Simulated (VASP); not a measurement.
# LiNbO3 (P1) in VASP: single point with PBE

Aim: the single point of LiNbO3 with PBE.

Everything below comes from runs of VASP 6.6.1. Logs are shortened: lines on timing, memory, paths and dates and some standing lists are left out, and cuts for length are marked.

## (1) The cell of the first run

The typed cell holds 40 atoms: a = 5.550 Å, b = 11.101 Å, c = 11.101 Å, α = 55.75°, β = 55.75°, γ = 55.75°.

## (2) Single point, PBE

File INCAR:

```
  PREC = Accurate
  ENCUT = 520
  EDIFF = 1E-6
  ISMEAR = -1
  SIGMA = 0.01
  LREAL = Auto
  LASPH = True
  NELM = 60
  ALGO = Normal
  ISIF = 2
  LWAVE = False
  LCHARG = False
  GGA = PE
  NBANDS = 162
```

File KPOINTS:

```
Automatic mesh
0
Gamma
  1 1 1
  0.25 0.25 0.25
```

File POSCAR:

```
LiNbO3
1.0
    2.5949501352      1.4981951591      4.6722232478
   -5.1899002704      2.9963903182      9.3444464955
    0.0000000000     -5.9927806363      9.3444464955
Li Nb O
8 8 24
Direct
    0.7172439811      0.3594988398      0.3598507082
    0.2173147672      0.1093542912      0.1100720574
    0.7170531304      0.3595927537      0.8598284259
    0.2171853067      0.1094272435      0.6100169678
    0.7173414770      0.8596064949      0.3597984869
    0.2173632138      0.6094208638      0.1099211077
    0.7170430259      0.8594851354      0.8599201886
    0.2172589891      0.6093157534      0.6101122149
    0.9983423109      0.5002382555      0.5005132126
    0.4983099820      0.2500460065      0.2507073128
    0.9982740866      0.5002556797      1.0005129682
    0.4983299400      0.2500382388      0.7507030507
    0.9983301688      1.0002020391      0.5005180490
    0.4983969220      0.7500037393      0.2507232076
    0.9983610352      1.0002463726      1.0005137111
    0.4982512766      0.7500851637      0.7506838839
    0.2770989415      0.3214255197      0.4447318433
    0.6411409055      0.4446543492      0.1399462237
    0.8891219709      0.1394552253      0.3212858949
    0.3890678393      0.0708197013      0.3899665108
    0.7771336646      0.1942300092      0.0719126831
    0.1411914153      0.3894384571      0.1951379685
    0.2771276937      0.3214502373      0.9447179335
    0.6411979724      0.4446406275      0.6399564943
    0.8890984900      0.1394378815      0.8213013721
    0.3890545789      0.0708315941      0.8899620093
    0.7771215910      0.1942491622      0.5719049222
    0.1411882923      0.3894997877      0.6951047657
    0.2770878896      0.8214022939      0.4447570446
    0.6412315965      0.9446361394      0.1399806727
    0.8890902625      0.6394461267      0.3212914184
    0.3891254157      0.5707758958      0.3899367034
    0.7771738126      0.6942623282      0.0718746586
    0.1412185888      0.8894602754      0.1951354039
    0.2772305962      0.8214276224      0.9447170206
    0.6410883570      0.9446653314      0.6399329442
    0.8891460126      0.6394622015      0.8212737069
    0.3891212767      0.5708118085      0.8899648610
    0.7771192292      0.6942588606      0.5718991988
    0.1410575979      0.8894637286      0.6951601953
```

Potentials or basis: VASP PAW PBE potentials, release 64 (Li_sv, Nb_sv, O).

Started as:

```console
$ cat potpaw_PBE.64/Li_sv/POTCAR potpaw_PBE.64/Nb_sv/POTCAR potpaw_PBE.64/O/POTCAR > POTCAR
$ mpirun -np 1 vasp_std > vasp.out
```

OUTCAR:

```text
PREC = Accurate
   ENCUT = 520
   EDIFF = 1E-6
   ISMEAR = -1
   LREAL = Auto
   LASPH = True
   NELM = 60
   ISIF = 2
   GGA = PE

 ion  position               nearest neighbor table
   1  0.717  0.359  0.360-  32 2.08  22 2.08  27 2.09  18 2.27  19 2.27  17 2.27
   2  0.217  0.109  0.110-  19 2.08  30 2.08  23 2.09  34 2.27  26 2.27  21 2.27
   3  0.717  0.360  0.860-  38 2.08  28 2.08  21 2.09  24 2.27  23 2.27  25 2.27
   4  0.217  0.109  0.610-  25 2.08  36 2.08  17 2.09  40 2.27  20 2.27  27 2.27
   5  0.717  0.860  0.360-  20 2.08  34 2.08  39 2.09  30 2.27  31 2.27  29 2.27
   6  0.217  0.609  0.110-  31 2.08  18 2.08  35 2.09  22 2.27  38 2.27  33 2.27
[... 8 lines left out ...]
  15  0.998  0.000  0.001-  30 1.89  25 1.89  35 1.89  21 2.15  34 2.16  26 2.16
  16  0.498  0.750  0.751-  40 1.89  38 1.89  39 1.89  35 2.15  36 2.16  37 2.16
  17  0.277  0.321  0.445-   9 1.89   4 2.09  10 2.15   1 2.27
[... 21 lines left out ...]
  39  0.777  0.694  0.572-  16 1.89   5 2.09   9 2.15   8 2.27
  40  0.141  0.889  0.695-  16 1.89   7 2.08  13 2.16   4 2.27

  LATTYP: Found a base centered monoclinic cell.
 ALAT       =    15.1977748150
 B/A-ratio  =     0.6829815988
 C/A-ratio  =     0.3652177897
 COS(beta)  =    -0.0918250334

  Lattice vectors:

 A1 = (   7.7848504056,  -1.4981951591,  -4.6722232477)
 A2 = (   2.5949501352,   7.4909757954,  -4.6722232477)
 A3 = (   2.5949501352,   1.4981951591,   4.6722232478)

Analysis of symmetry for initial positions (statically):
=====================================================================
 Subroutine PRICEL returns:
 Original cell was already a primitive cell.

 Routine SETGRP: Setting up the symmetry group for a
 base centered monoclinic supercell.

 Subroutine GETGRP returns: Found  1 space group operations
 (whereof  1 operations were pure point group operations)
 out of a pool of  4 trial point group operations.

The static configuration has the point symmetry C_1 .

Analysis of symmetry for dynamics (positions and initial velocities):
=====================================================================
 Subroutine PRICEL returns:
 Original cell was already a primitive cell.

 Routine SETGRP: Setting up the symmetry group for a
 base centered monoclinic supercell.

 Subroutine GETGRP returns: Found  1 space group operations
 (whereof  1 operations were pure point group operations)
 out of a pool of  4 trial point group operations.

The dynamic configuration has the point symmetry C_1 .

 Subroutine INISYM returns: Found  1 space group operations
 (whereof  1 operations are pure point group operations),
 and found     1 'primitive' translations

[... 148 lines left out ...]
   EDIFFG = 0.1E-04   stopping-criterion for IOM
   NSW    =      0    number of steps for IOM
[... 5 lines left out ...]
   TEBEG  =    0.0;   TEEND  =   0.0 temperature during run
   PSTRESS=    0.0 pullay stress
   NELECT =     272.0000    total number of electrons
   NUPDOWN=      -1.0000    fix difference up-down
   EMIN   =  10.00;   EMAX   =-10.00  energy-range for DOS
   EFERMI =   0.00;   METHOD = LEGACY
   ISMEAR =    -1;   SIGMA  =   0.01  broadening in eV -4-tet -1-fermi 0-gaus
   EFERMI_NEDOS =   21; number of points for ismear=-14 and -15
   IALGO  =     38    algorithm
   IMIX   =      4    mixing-type and parameters
     AMIX     =   0.40;   BMIX     =  1.00
     AMIX_MAG =   1.60;   BMIX_MAG =  1.00
  volume/ion in A,a.u.               =      10.90        73.55
  Fermi-wavevector in a.u.,A,eV,Ry     =   1.398901  2.643540 26.625577  1.956925
  Thomas-Fermi vector in A             =   2.522014
   LORBIT       =      0    0 simple, 1 ext, 2 COOP (PROOUT), +10 PAW based schemes
   GGA     = PE    functional components
   LHFCALC =     F    Hartree Fock is set to
   AEXX    =    0.0000 exact exchange contribution
   IVDW    =     0    specifies the selected vdW correction
   LEPSILON=     F    determine dielectric tensor
   LRPA    =     F    only Hartree local field effects (RPA)
 non-spin polarized calculation
  energy-cutoff  :      520.00
  volume of cell :      435.95
 maximum number of plane-waves:     11741
 NGX is ok and might be reduce to    42
   NGX = 21   NGY = 41   NGZ = 41

 number of electron     271.9999993 magnetization

 Free energy of the ion-electron system (eV)
  ---------------------------------------------------
  ext. energy  EPLUGINS =         0.00000000
  ---------------------------------------------------
  free energy    TOTEN  =      -320.22717554 eV

  energy without entropy =     -320.22717554  energy(sigma->0) =     -320.22717554

 E-fermi :   3.6372     XC(G=0): -10.6663

 val. band max:        3.2681417464   @ k =   0.2500   0.2500   0.2500
 cond. band min:       6.9551589902   @ k =   0.2500   0.2500   0.2500
 fundamental gap:      3.6870172438
 Fermi energy:         3.6372081513

 k-point     1 :       0.2500    0.2500    0.2500
  band No.  band energies     occupation
      1     -50.9156      2.00000
      2     -50.9112      2.00000
      3     -50.9105      2.00000
      4     -50.9102      2.00000
      5     -50.9101      2.00000
      6     -50.9098      2.00000
[... 140 lines left out ...]
    147       7.8464      0.00000
    148       7.8465      0.00000
 [bands above 148 left out]

------------------------ aborting loop because EDIFF is reached ----------------------------------------

  FORCE on cell =-STRESS in cart. coord.  units (eV):
  Direction    XX          YY          ZZ          XY          YZ          ZX
  --------------------------------------------------------------------------------------
  -------------------------------------------------------------------------------------
  Total       -1.0819731     -1.0285802     -1.3887462     -0.0645224     -0.0585189     -0.0800721
  in kB       -3.9764436     -3.7802151     -5.1038890     -0.2371313     -0.2150672     -0.2942791
  external PRESSURE =      -4.2868492 kB  Pullay stress =       0.0000000 kB

 VOLUME and BASIS-vectors are now :
 -----------------------------------------------------------------------------
  energy-cutoff  :      520.00
  volume of cell :      435.95
      direct lattice vectors                 reciprocal lattice vectors
     2.594950135  1.498195159  4.672223248     0.192681930  0.111244964  0.071343623
    -5.189900270  2.996390318  9.344446495    -0.096340965  0.055622482  0.035671811
     0.000000000 -5.992780636  9.344446495    -0.000000000 -0.111244964  0.035671811

 POSITION                                       TOTAL-FORCE (eV/Angst)
 -----------------------------------------------------------------------------------
     -0.00455     -0.00474     10.07305         0.000327      0.000412     -0.001737
     -0.00362     -0.00639      3.06576        -0.000078      0.001347     -0.002648
     -0.00553     -3.00100     14.74505         0.001320      0.000228     -0.001151
     -0.00433     -3.00243      7.73755         0.000491      0.001102     -0.002758
     -2.59981      1.49424     14.74624         0.000410     -0.000231     -0.002460
     -2.59879      1.49298      7.73742         0.000111     -0.000270     -0.002295
[... 32 lines left out ...]
     -1.58655     -0.18272     15.46242         0.008729     -0.005463     -0.010477
     -4.25019     -1.28943     15.46649         0.001540      0.010502     -0.011827
 -----------------------------------------------------------------------------------
    total drift:                               -0.006564      0.004308     -0.009315

  FREE ENERGIE OF THE ION-ELECTRON SYSTEM (eV)
  ---------------------------------------------------
  free  energy   TOTEN  =      -320.2271755449 eV

  energy  without entropy=     -320.2271755449  energy(sigma->0) =     -320.22717554
```

OSZICAR:

```text
N       E                     dE             d eps       ncg     rms          rms(c)
DAV:   1     0.335267897588E+04    0.33527E+04   -0.14503E+05   324   0.178E+03
DAV:   2    -0.199026058355E+01   -0.33547E+04   -0.32201E+04   396   0.646E+02
DAV:   3    -0.364950453710E+03   -0.36296E+03   -0.36046E+03   496   0.198E+02
DAV:   4    -0.389854453241E+03   -0.24904E+02   -0.24861E+02   568   0.461E+01
DAV:   5    -0.392526634547E+03   -0.26722E+01   -0.26710E+01   560   0.107E+01    0.543E+01
DAV:   6    -0.320205634917E+03    0.72321E+02   -0.38960E+02   424   0.595E+01    0.202E+01
DAV:   7    -0.319988395555E+03    0.21724E+00   -0.36843E+01   504   0.194E+01    0.983E+00
DAV:   8    -0.320172426788E+03   -0.18403E+00   -0.36553E+00   536   0.592E+00    0.412E+00
DAV:   9    -0.320234059201E+03   -0.61632E-01   -0.78248E-01   464   0.311E+00    0.170E+00
DAV:  10    -0.320224992151E+03    0.90671E-02   -0.20176E-01   448   0.177E+00    0.338E-01
DAV:  11    -0.320226608889E+03   -0.16167E-02   -0.21610E-02   568   0.494E-01    0.192E-01
DAV:  12    -0.320226931291E+03   -0.32240E-03   -0.24695E-03   504   0.143E-01    0.601E-02
DAV:  13    -0.320227183069E+03   -0.25178E-03   -0.43003E-04   464   0.715E-02    0.300E-02
DAV:  14    -0.320227176369E+03    0.67007E-05   -0.76008E-05   512   0.354E-02    0.187E-02
DAV:  15    -0.320227174287E+03    0.20819E-05   -0.41542E-05   456   0.195E-02    0.111E-02
DAV:  16    -0.320227175394E+03   -0.11077E-05   -0.10142E-05   392   0.124E-02    0.315E-03
DAV:  17    -0.320227175545E+03   -0.15049E-06   -0.88832E-07   192   0.418E-03
   1 F= -.32022718E+03 E0= -.32022718E+03  d E =0.000000E+00
```

Run time: 7 min. Hardware: 1 thread of Intel Xeon Platinum 8259CL at 2.50GHz (Skylake/Cascade Lake), shared host; peak memory 0.63 GiB.

What came out:

```
Free energy            : -320.2272 eV
Largest force          : 0.037 eV/Å
Band gap on the k mesh : 3.69 eV
```

Forces in eV/Å, atoms in the order of the input:
```
Li   0.000  0.000 -0.002
Li   0.000  0.001 -0.003
Li   0.001  0.000 -0.001
Li   0.000  0.001 -0.003
Li   0.000  0.000 -0.002
Li   0.000  0.000 -0.002
Li   0.000  0.002 -0.001
Li   0.000  0.002 -0.003
Nb  -0.002 -0.004  0.034
Nb  -0.002 -0.003  0.033
Nb   0.000 -0.002  0.035
Nb  -0.005 -0.002  0.034
Nb  -0.006 -0.003  0.036
Nb  -0.005 -0.002  0.031
Nb  -0.004 -0.004  0.033
Nb   0.000 -0.005  0.033
O    0.000  0.011 -0.009
O    0.008 -0.003 -0.011
O   -0.006 -0.007 -0.009
O   -0.007 -0.003 -0.012
O    0.009 -0.005 -0.010
O   -0.001  0.011 -0.013
O    0.000  0.010 -0.010
O    0.008 -0.004 -0.012
O   -0.008 -0.005 -0.010
O   -0.007 -0.002 -0.010
O    0.010 -0.006 -0.011
O    0.003  0.009 -0.012
O    0.002  0.011 -0.011
O    0.009 -0.004 -0.013
O   -0.007 -0.005 -0.010
O   -0.009  0.002 -0.008
O    0.009 -0.008 -0.009
O    0.005  0.010 -0.010
O    0.000  0.011 -0.011
O    0.009 -0.002 -0.011
O   -0.008 -0.006 -0.011
O   -0.010  0.000 -0.010
O    0.009 -0.005 -0.010
O    0.002  0.011 -0.012
```

Caveat: the k points lie up to 1.14 Å⁻¹ apart; the cutoff is under 1.25 times the usual one of these potentials, so pressure, stress and relaxed cells hold a basis-set (Pulay) error; a shifted mesh leaves out Γ, where band edges can lie.
